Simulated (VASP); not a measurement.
# GaSi31H (a cell with a defect) in VASP: further runs

Runs on GaSi31H (a cell with a defect). Level: HSE06. Tasks: single point.

Everything below comes from runs of VASP 6.6.1. Logs are shortened: lines on timing, memory, paths and dates and some standing lists are left out, and cuts for length are marked.

## 1. The cell of the first run

The cell holds a defect, 33 atoms: a = 9.474 Å, b = 9.474 Å, c = 9.474 Å, α = 109.47°, β = 109.47°, γ = 109.47°.

## 2. Single point, HSE06

POSCAR

```
GaSi31H
1.0
   -5.4697832400      5.4697832400      5.4697832400
    5.4697832400     -5.4697832400      5.4697832400
    5.4697832400      5.4697832400     -5.4697832400
Si Ga H
31 1 1
Direct
    0.0004984730     -0.0003287580      0.4996924140
   -0.0097084990      0.2444827170      0.2442466050
    0.0004769740      0.5000257510     -0.0006246390
    0.0068181060      0.7555825690      0.7553376780
    0.2491808710     -0.0020744910      0.2493418650
    0.2490815490      0.2491413280     -0.0021606000
    0.2458368320      0.4998384010      0.7554185930
    0.2457748360      0.7551950760      0.4998141230
    0.5007737850      0.0003194700     -0.0000131350
    0.4997796080      0.2485919640      0.7503433820
    0.4997644540      0.7506683490      0.2483524750
    0.7511932530      0.0018429520      0.7513654800
    0.7511754390      0.2441204850      0.4998726710
    0.7511943820      0.4998271950      0.2443687280
    0.7511129740      0.7511244280      0.0019179290
    0.0000915950      0.0001276060      0.2512167420
    0.0001447170      0.2515941600     -0.0000643730
   -0.0035545040      0.4999384750      0.7504357450
   -0.0034724980      0.7507994010      0.4997566920
    0.2552470620      0.0030883330      0.0031950120
    0.2485965630      0.2484299890      0.7483485730
    0.2156198410      0.4997256700      0.4999152590
    0.2485719950      0.7483304110      0.2484851930
    0.4999084340     -0.0002463790      0.7510017690
    0.5017895080      0.2378069300      0.4997674340
    0.5016100860      0.4999913920      0.2372728070
    0.4999814790      0.7514223710     -0.0004035800
    0.7519980020     -0.0035115390      0.4999589570
    0.7456599900      0.2489953230      0.2491037720
    0.7519677300      0.4997691730     -0.0033147970
    0.7640467180      0.7621307900      0.7622739220
    0.5564665050      0.5001112500      0.4996301570
    0.3338298550      0.4995436850      0.4997057640
```

INCAR.step1

```
PREC = Accurate
ENCUT = 520
EDIFF = 1E-5
ISMEAR = -1
SIGMA = 0.01
LREAL = Auto
LASPH = True
NELM = 100
ALGO = Normal
ISIF = 2
LWAVE = True
LCHARG = False
NBANDS = 91
GGA = PE
LUSENCCL = False
```

INCAR.step2

```
PREC = Accurate
ENCUT = 520
EDIFF = 1E-6
ISMEAR = -1
SIGMA = 0.01
LREAL = Auto
LASPH = True
NELM = 100
ALGO = Normal
ISIF = 2
LWAVE = False
LCHARG = False
GGA = PE
LHFCALC = True
HFSCREEN = 0.2079
PRECFOCK = Fast
NBANDS = 91
ISTART = 1
LUSENCCL = False
```

KPOINTS

```
regular mesh
0
Gamma
  1 1 1
```

Potentials or basis: VASP PAW PBE potentials, release 64 (Si, Ga_d, H).

Command:

```sh
$ cat potpaw_PBE.64/Si/POTCAR potpaw_PBE.64/Ga_d/POTCAR potpaw_PBE.64/H/POTCAR > POTCAR
$ cp INCAR.step1 INCAR
$ mpirun -np 1 vasp_gam > vasp.out
$ cp INCAR.step2 INCAR
$ mpirun -np 1 vasp_gam > vasp.out
```

OUTCAR:

```text
PREC = Accurate
   ENCUT = 520
   EDIFF = 1E-6
   ISMEAR = -1
   LREAL = Auto
   LASPH = True
   NELM = 100
   ISIF = 2
   GGA = PE
   LHFCALC = True
   HFSCREEN = 0.2079
   PRECFOCK = Fast
   ISTART = 1

 ion  position               nearest neighbor table
   1  0.000  1.000  0.500-  28 2.35  19 2.35  16 2.35  21 2.35
   2  0.990  0.244  0.244-  22 2.34  29 2.35  16 2.37  17 2.37
   3  0.000  0.500  0.999-  30 2.35  18 2.35  23 2.35  17 2.35
   4  0.007  0.756  0.755-  31 2.34  20 2.35  18 2.38  19 2.38
   5  0.249  0.998  0.249-  25 2.35  23 2.36  20 2.37  16 2.37
   6  0.249  0.249  0.998-  26 2.35  21 2.36  20 2.37  17 2.37
[... 23 lines left out ...]
  30  0.752  0.500  0.997-   3 2.35  14 2.35  15 2.37  10 2.37
  31  0.764  0.762  0.762-   4 2.34  15 2.35  12 2.35  32 2.36
  32  0.556  0.500  0.500-  26 2.36  31 2.36  25 2.36
  33  0.334  0.500  0.500-  22 1.12

  LATTYP: Found a body centered cubic cell.
 ALAT       =    10.9395664800

  Lattice vectors:

 A1 = (  -5.4697832400,   5.4697832400,   5.4697832400)
 A2 = (   5.4697832400,  -5.4697832400,   5.4697832400)
 A3 = (   5.4697832400,   5.4697832400,  -5.4697832400)

Analysis of symmetry for initial positions (statically):
=====================================================================
 Subroutine PRICEL returns:
 Original cell was already a primitive cell.

 Routine SETGRP: Setting up the symmetry group for a
 body centered cubic supercell.

 Subroutine GETGRP returns: Found  1 space group operations
 (whereof  1 operations were pure point group operations)
 out of a pool of 48 trial point group operations.

The static configuration has the point symmetry C_1 .

Analysis of symmetry for dynamics (positions and initial velocities):
=====================================================================
 Subroutine PRICEL returns:
 Original cell was already a primitive cell.

 Routine SETGRP: Setting up the symmetry group for a
 body centered cubic supercell.

 Subroutine GETGRP returns: Found  1 space group operations
 (whereof  1 operations were pure point group operations)
 out of a pool of 48 trial point group operations.

The dynamic configuration has the point symmetry C_1 .

 Subroutine INISYM returns: Found  1 space group operations
 (whereof  1 operations are pure point group operations),
 and found     1 'primitive' translations

----------------------------------------------------------------------------------------

                                     Primitive cell

  volume of cell :     654.5915

  direct lattice vectors                    reciprocal lattice vectors
    -5.469783240  5.469783240  5.469783240     0.000000000  0.091411301  0.091411301
     5.469783240 -5.469783240  5.469783240     0.091411301  0.000000000  0.091411301
     5.469783240  5.469783240 -5.469783240     0.091411301  0.091411301  0.000000000

  length of vectors
     9.473942478  9.473942478  9.473942478     0.129275101  0.129275101  0.129275101

  position of ions in fractional coordinates (direct lattice)
     0.000498473  0.999671242  0.499692414
     0.990291501  0.244482717  0.244246605
     0.000476974  0.500025751  0.999375361
     0.006818106  0.755582569  0.755337678
     0.249180871  0.997925509  0.249341865
     0.249081549  0.249141328  0.997839400
[... 25 lines left out ...]
     0.556466505  0.500111250  0.499630157
     0.333829855  0.499543685  0.499705764

  ion indices of the primitive-cell ions
   primitive index   ion index
                 1           1
                 2           2
                 3           3
                 4           4
                 5           5
                 6           6
[... 25 lines left out ...]
                32          32
                33          33

----------------------------------------------------------------------------------------

 KPOINTS: regular mesh

Automatic generation of k-mesh.
 Grid dimensions read from file:
 generate k-points for:    1    1    1

 Generating k-lattice:

[... 42 lines left out ...]
   IMIX   =      1    mixing-type and parameters
     AMIX     =   0.40;   BMIX     =  1.00
     AMIX_MAG =   1.60;   BMIX_MAG =  1.00
  volume/ion in A,a.u.               =      19.84       133.86
  Fermi-wavevector in a.u.,A,eV,Ry     =   0.974341  1.841238 12.916566  0.949341
  Thomas-Fermi vector in A             =   2.104793
   LORBIT       =      0    0 simple, 1 ext, 2 COOP (PROOUT), +10 PAW based schemes
   GGA     = PE    functional components
   LHFCALC =     T    Hartree Fock is set to
   PRECFOCK=fast      Normal, Fast or Accurate (Low or Medium for compatibility)
   ENCUT4O =  -1.0   cutoff for four orbital integrals eV
   NKREDX  =     1    reduce k-point grid by
   NKREDY  =     1    reduce k-point grid by
   NKREDZ  =     1    reduce k-point grid by
   AEXX    =    0.2500 exact exchange contribution
   HFSCREEN=    0.2079 screening length (either q_TF or 0.3 A-1)
   HFSCREENC=   0.2079 screening length for correlation (either q_TF or 0.3 A-1)
   ENCUTFOCK=  -1.0 apply spherical cutoff to Coloumb kernel
   IVDW    =     0    specifies the selected vdW correction
   LEPSILON=     F    determine dielectric tensor
   LRPA    =     F    only Hartree local field effects (RPA)
 non-spin polarized calculation
  energy-cutoff  :      520.00
  volume of cell :      654.59
 maximum number of plane-waves:      8775
 NGX is ok and might be reduce to    70
  NGX = 36; NGY = 36; NGZ = 36

 number of electron     137.9999992 magnetization

 Free energy of the ion-electron system (eV)
  ---------------------------------------------------
  ext. energy  EPLUGINS =         0.00000000
  ---------------------------------------------------
  free energy    TOTEN  =      -195.23809405 eV

  energy without entropy =     -195.23809405  energy(sigma->0) =     -195.23809405

 E-fermi :   5.5493     XC(G=0):  -7.7840

 val. band max:        5.2789065962   @ k =   0.0000   0.0000   0.0000
 cond. band min:       6.4162887869   @ k =   0.0000   0.0000   0.0000
 fundamental gap:      1.1373821907
 Fermi energy:         5.5492847600

 k-point     1 :       0.0000    0.0000    0.0000
  band No.  band energies     occupation
      1     -11.9550      2.00000
      2     -11.8506      2.00000
      3     -11.8505      2.00000
      4     -11.7133      2.00000
      5     -11.7128      2.00000
      6      -7.9272      2.00000
[... 73 lines left out ...]
     80       8.3935      0.00000
     81       8.4863      0.00000
 [bands above 81 left out]

------------------------ aborting loop because EDIFF is reached ----------------------------------------

  FORCE on cell =-STRESS in cart. coord.  units (eV):
  Direction    XX          YY          ZZ          XY          YZ          ZX
  --------------------------------------------------------------------------------------
  -------------------------------------------------------------------------------------
  Total        7.6143045      7.6043816      7.5812954     -6.4961435      6.4083043     -6.5126827
  in kB       18.6367630     18.6124759     18.5559701    -15.8999535     15.6849583    -15.9404347
  external PRESSURE =      18.6017363 kB  Pullay stress =       0.0000000 kB

 VOLUME and BASIS-vectors are now :
 -----------------------------------------------------------------------------
  energy-cutoff  :      520.00
  volume of cell :      654.59
      direct lattice vectors                 reciprocal lattice vectors
    -5.469783240  5.469783240  5.469783240     0.000000000  0.091411301  0.091411301
     5.469783240 -5.469783240  5.469783240     0.091411301  0.000000000  0.091411301
     5.469783240  5.469783240 -5.469783240     0.091411301  0.091411301  0.000000000

 POSITION                                       TOTAL-FORCE (eV/Angst)
 -----------------------------------------------------------------------------------
      8.19847     -2.73205      2.73750         0.012024     -0.008852     -0.020019
     -2.74344      5.41539      5.41797         0.065900     -0.057806     -0.058470
      8.19879      2.73394     -2.72873         0.012111     -0.019946     -0.013840
      8.22711      0.03595      0.03863        -0.140147     -0.033782     -0.035412
      5.45932     -2.73162      5.45756        -0.024978      0.012399     -0.020904
      5.45829      5.45764     -2.73279        -0.023979     -0.022312      0.013557
[... 25 lines left out ...]
      2.42462      3.04112      3.04638         0.113588     -0.113413     -0.115166
      3.63970      1.82686      1.82509        -8.769589      8.742698      8.747363
 -----------------------------------------------------------------------------------
    total drift:                                0.001541     -0.004882      0.005314

  FREE ENERGIE OF THE ION-ELECTRON SYSTEM (eV)
  ---------------------------------------------------
  free  energy   TOTEN  =      -195.2380940505 eV

  energy  without entropy=     -195.2380940505  energy(sigma->0) =     -195.23809405
```

Run time: 85 s. Hardware: 1 × NVIDIA H100 80GB with 1 thread of AMD EPYC 7R13 (Zen 3), shared host; peak memory 1.5 GiB.

What came out:

| Item | Value |
| --- | --- |
| Free energy | -195.2381 eV |
| Pressure | 1.9 GPa |
| Largest force | 15.161 eV/Å |
| Band gap on the k mesh | 1.14 eV |

Forces in eV/Å, atoms in the order of the input:
```
Si   0.012 -0.009 -0.020
Si   0.066 -0.058 -0.058
Si   0.012 -0.020 -0.014
Si  -0.140 -0.034 -0.035
Si  -0.025  0.012 -0.021
Si  -0.024 -0.022  0.014
Si   0.058 -0.063 -0.058
Si   0.056 -0.057 -0.064
Si   0.018 -0.009 -0.013
Si  -0.011  0.023 -0.022
Si  -0.012 -0.022  0.022
Si   0.021  0.010  0.023
Si   0.034 -0.034  0.142
Si   0.035  0.141 -0.034
Si   0.020  0.021  0.013
Si   0.016  0.009 -0.004
Si   0.016 -0.002  0.006
Si   0.042  0.102 -0.042
Si   0.041 -0.041  0.098
Si   0.049 -0.006 -0.004
Si  -0.007 -0.018 -0.002
Si   8.199 -8.172 -8.171
Si  -0.007 -0.003 -0.015
Si   0.003  0.010 -0.016
Si   0.112 -0.110 -0.053
Si   0.110 -0.051 -0.111
Si   0.002 -0.016  0.008
Si   0.004 -0.006 -0.048
Si  -0.100 -0.043 -0.039
Si   0.004 -0.050 -0.003
Si   0.050 -0.114 -0.109
Ga   0.114 -0.113 -0.115
H   -8.770  8.743  8.747
```

Caveat: the k points lie up to 0.81 Å⁻¹ apart; the PAW data sets were made with another functional, which shifts forces and pressure a little.

## 3. Single point, HSE06

POSCAR, as its differences from that of step 2:

```diff
@@ -29,3 +29,3 @@
     0.2485965630      0.2484299890      0.7483485730
-    0.2156198410      0.4997256700      0.4999152590
+    0.2143836330      0.4997268680      0.4999171560
     0.2485719950      0.7483304110      0.2484851930
@@ -40,2 +40,2 @@
     0.5564665050      0.5001112500      0.4996301570
-    0.3338298550      0.4995436850      0.4997057640
+    0.3809545940      0.4995404900      0.4996538160
```

INCAR.step1

```
ALGO     = Normal         # electronic algorithm
EDIFF    = 1E-5           # SCF threshold, eV
ENCUT    = 520            # plane-wave cutoff, eV
GGA      = PE             # functional
ISIF     = 2              # what is computed and relaxed
ISMEAR   = -1             # smearing method
LASPH    = True           # aspherical terms in the spheres
LREAL    = Auto         
LUSENCCL = False        
LWAVE    = True           # write WAVECAR
NBANDS   = 91             # bands
NELM     = 100            # most SCF steps
PREC     = Accurate       # precision mode
SIGMA    = 0.01           # smearing width, eV
```

INCAR.step2

```
ALGO     = Normal         # electronic algorithm
EDIFF    = 1E-7           # SCF threshold, eV
ENCUT    = 520            # plane-wave cutoff, eV
GGA      = PE             # functional
HFSCREEN = 0.2079         # screening, 1/A
ISIF     = 2              # what is computed and relaxed
ISMEAR   = -1             # smearing method
ISTART   = 1            
LASPH    = True           # aspherical terms in the spheres
LCHARG   = True           # write CHGCAR
LELF     = True           # ELF
LHFCALC  = True           # exact exchange
LREAL    = Auto         
LUSENCCL = False        
LVHAR    = True         
LWAVE    = False          # write WAVECAR
NBANDS   = 91             # bands
NELM     = 100            # most SCF steps
PREC     = Accurate       # precision mode
PRECFOCK = Fast         
SIGMA    = 0.01           # smearing width, eV
```

KPOINTS

```
k-points
0
Gamma
  1 1 1
```

Potentials or basis: VASP PAW PBE potentials, release 64 (Si, Ga_d, H).

Command:

```sh
$ cat potpaw_PBE.64/Si/POTCAR potpaw_PBE.64/Ga_d/POTCAR potpaw_PBE.64/H/POTCAR > POTCAR
$ cp INCAR.step1 INCAR
$ mpirun -np 1 vasp_gam > vasp.out
$ cp INCAR.step2 INCAR
$ mpirun -np 1 vasp_gam > vasp.out
```

It took 91 s on 1 × NVIDIA H100 80GB with 1 thread of AMD EPYC 7R13 (Zen 3), shared host; peak memory 1.5 GiB.

Results (log left out):

```yaml
Free_energy: -197.2863 eV
Pressure: 0.6 GPa
Largest_force: 1.593 eV/Å
Band_gap_on_the_k_mesh: 1.14 eV
```

Forces in eV/Å, atoms in the order of the input:
```
Si  -0.010  0.013  0.012
Si  -0.011  0.024  0.024
Si  -0.010  0.012  0.008
Si   0.045  0.014  0.012
Si   0.003 -0.005  0.007
Si   0.004  0.005 -0.004
Si  -0.024  0.013  0.025
Si  -0.025  0.024  0.012
Si  -0.014  0.013  0.009
Si   0.007 -0.004  0.006
Si   0.006  0.006 -0.005
Si  -0.006 -0.007 -0.004
Si  -0.013  0.013 -0.043
Si  -0.013 -0.045  0.015
Si  -0.007 -0.006 -0.004
Si  -0.004 -0.010 -0.005
Si  -0.005 -0.002 -0.013
Si  -0.009 -0.030  0.009
Si  -0.009  0.010 -0.034
Si  -0.019  0.003  0.005
Si   0.012  0.002 -0.002
Si  -0.584  0.580  0.583
Si   0.012 -0.002  0.005
Si   0.003 -0.009  0.005
Si  -0.040  0.042  0.004
Si  -0.042  0.007  0.041
Si   0.002  0.004 -0.011
Si  -0.004  0.003  0.020
Si   0.033  0.008  0.011
Si  -0.005  0.019  0.005
Si  -0.007  0.037  0.043
Ga  -0.185  0.186  0.187
H    0.920 -0.918 -0.922
```

Stress tensor (GPa, compression positive):
```
 0.58 -0.27 -0.27
-0.27  0.59  0.25
-0.27  0.25  0.58
```

Levels at points of the mesh, in eV from the valence-band top:
| k point | band 65 | band 66 | band 67 | band 68 | band 69 | band 70 | band 71 | band 72 | band 73 | band 74 |
| --- | --- | --- | --- | --- | --- | --- | --- | --- | --- | --- |
| (0.00, 0.00, 0.00) | -1.07 | -1.07 | -0.17 | 0.00 | 0.00 | 1.14 | 1.18 | 1.39 | 1.39 | 1.47 |

Caveat: the k points lie up to 0.81 Å⁻¹ apart; the PAW data sets were made with another functional, which shifts forces and pressure a little.

## 4. Single point, HSE06

POSCAR, as its differences from that of step 3:

```diff
@@ -29,3 +29,3 @@
     0.2485965630      0.2484299890      0.7483485730
-    0.2143836330      0.4997268680      0.4999171560
+    0.2139056330      0.4997273310      0.4999178890
     0.2485719950      0.7483304110      0.2484851930
@@ -40,2 +40,2 @@
     0.5564665050      0.5001112500      0.4996301570
-    0.3809545940      0.4995404900      0.4996538160
+    0.3991761600      0.4995392540      0.4996337300
```

INCAR.step1

```
SYSTEM = GaSi31H
ALGO = Normal ; EDIFF = 1E-5
ENCUT = 520 ; GGA = PE
ISIF = 2 ; ISMEAR = -1
LASPH = .True. ; LCHARG = .False.
LREAL = Auto ; LUSENCCL = .False.
LWAVE = .True. ; NBANDS = 91
NELM = 80 ; PREC = Accurate
SIGMA = 0.01
```

INCAR.step2

```
SYSTEM = GaSi31H
ALGO = Normal ; EDIFF = 1E-6
ENCUT = 520 ; GGA = PE
HFSCREEN = 0.2079 ; ISIF = 2
ISMEAR = -1 ; ISTART = 1
LASPH = .True. ; LCHARG = .False.
LHFCALC = .True. ; LREAL = Auto
LUSENCCL = .False. ; LWAVE = .False.
NBANDS = 91 ; NELM = 80
PREC = Accurate ; PRECFOCK = Fast
SIGMA = 0.01
```

KPOINTS

```
k-points
0
Gamma
  1 1 1
  0 0 0
```

Command:

```sh
$ cat potpaw_PBE.64/Si/POTCAR potpaw_PBE.64/Ga_d/POTCAR potpaw_PBE.64/H/POTCAR > POTCAR
$ cp INCAR.step1 INCAR
$ mpirun -np 1 vasp_gam > vasp.out
$ cp INCAR.step2 INCAR
$ mpirun -np 1 vasp_gam > vasp.out
```

Wall time 86 s (1 × NVIDIA H100 80GB with 1 thread of AMD EPYC 7R13 (Zen 3), shared host); peak memory 1.5 GiB.

It converged, with:

```
Free energy            : -196.7728 eV
Pressure               : 0.6 GPa
Largest force          : 4.326 eV/Å
Band gap on the k mesh : 1.07 eV
```

Forces on the atoms (eV/Å):
```
Si  -0.029  0.032  0.046
Si  -0.052  0.086  0.085
Si  -0.029  0.046  0.027
Si   0.127  0.045  0.043
Si   0.010 -0.014  0.026
Si   0.012  0.024 -0.013
Si  -0.085  0.055  0.086
Si  -0.085  0.084  0.053
Si  -0.048  0.032  0.028
Si   0.015 -0.012  0.025
Si   0.014  0.025 -0.013
Si  -0.025 -0.015 -0.012
Si  -0.044  0.043 -0.125
Si  -0.044 -0.127  0.045
Si  -0.026 -0.014 -0.013
Si  -0.013 -0.026 -0.013
Si  -0.013 -0.011 -0.030
Si  -0.029 -0.133  0.028
Si  -0.028  0.029 -0.137
Si  -0.044  0.007  0.008
Si   0.028  0.011 -0.011
Si  -0.988  0.982  0.987
Si   0.029 -0.011  0.014
Si   0.012 -0.026  0.013
Si  -0.114  0.116  0.032
Si  -0.117  0.035  0.116
Si   0.011  0.013 -0.028
Si  -0.008  0.007  0.044
Si   0.136  0.028  0.031
Si  -0.008  0.043  0.009
Si  -0.034  0.111  0.117
Ga  -1.026  1.027  1.035
H    2.496 -2.492 -2.505
```

Stress tensor (GPa, compression positive):
```
 0.61 -0.32 -0.32
-0.32  0.62  0.30
-0.32  0.30  0.62
```

Levels at points of the mesh, in eV from the valence-band top:
| k point | band 66 | band 67 | band 68 | band 69 | band 70 | band 71 | band 72 | band 73 |
| --- | --- | --- | --- | --- | --- | --- | --- | --- |
| (0.00, 0.00, 0.00) | -1.07 | -0.16 | 0.00 | 0.00 | 1.07 | 1.18 | 1.39 | 1.39 |

Caveat: the k points lie up to 0.81 Å⁻¹ apart; the PAW data sets were made with another functional, which shifts forces and pressure a little.

## 5. The runs side by side

```csv
cell,gap on the mesh (eV),pressure (GPa),largest force (eV/Å)
"as given, atomic positions A",1.14,1.9,15.16
"as given, atomic positions B",1.14,0.6,1.59
"as given, atomic positions C",1.07,0.6,4.33
```

Alike in all rows: task single point; level HSE06; potentials or basis VASP PAW PBE potentials, release 64 (Si, Ga_d, H); no spin polarisation; k mesh 1 × 1 × 1; cutoff (eV) 520; smearing fermi-dirac 0.01 eV.

Caveats: all runs use coarse meshes; the PAW data sets were made with another functional, which shifts forces and pressure a little.

Total energies depend on the potentials used, so only differences within one code and one set of settings carry meaning.
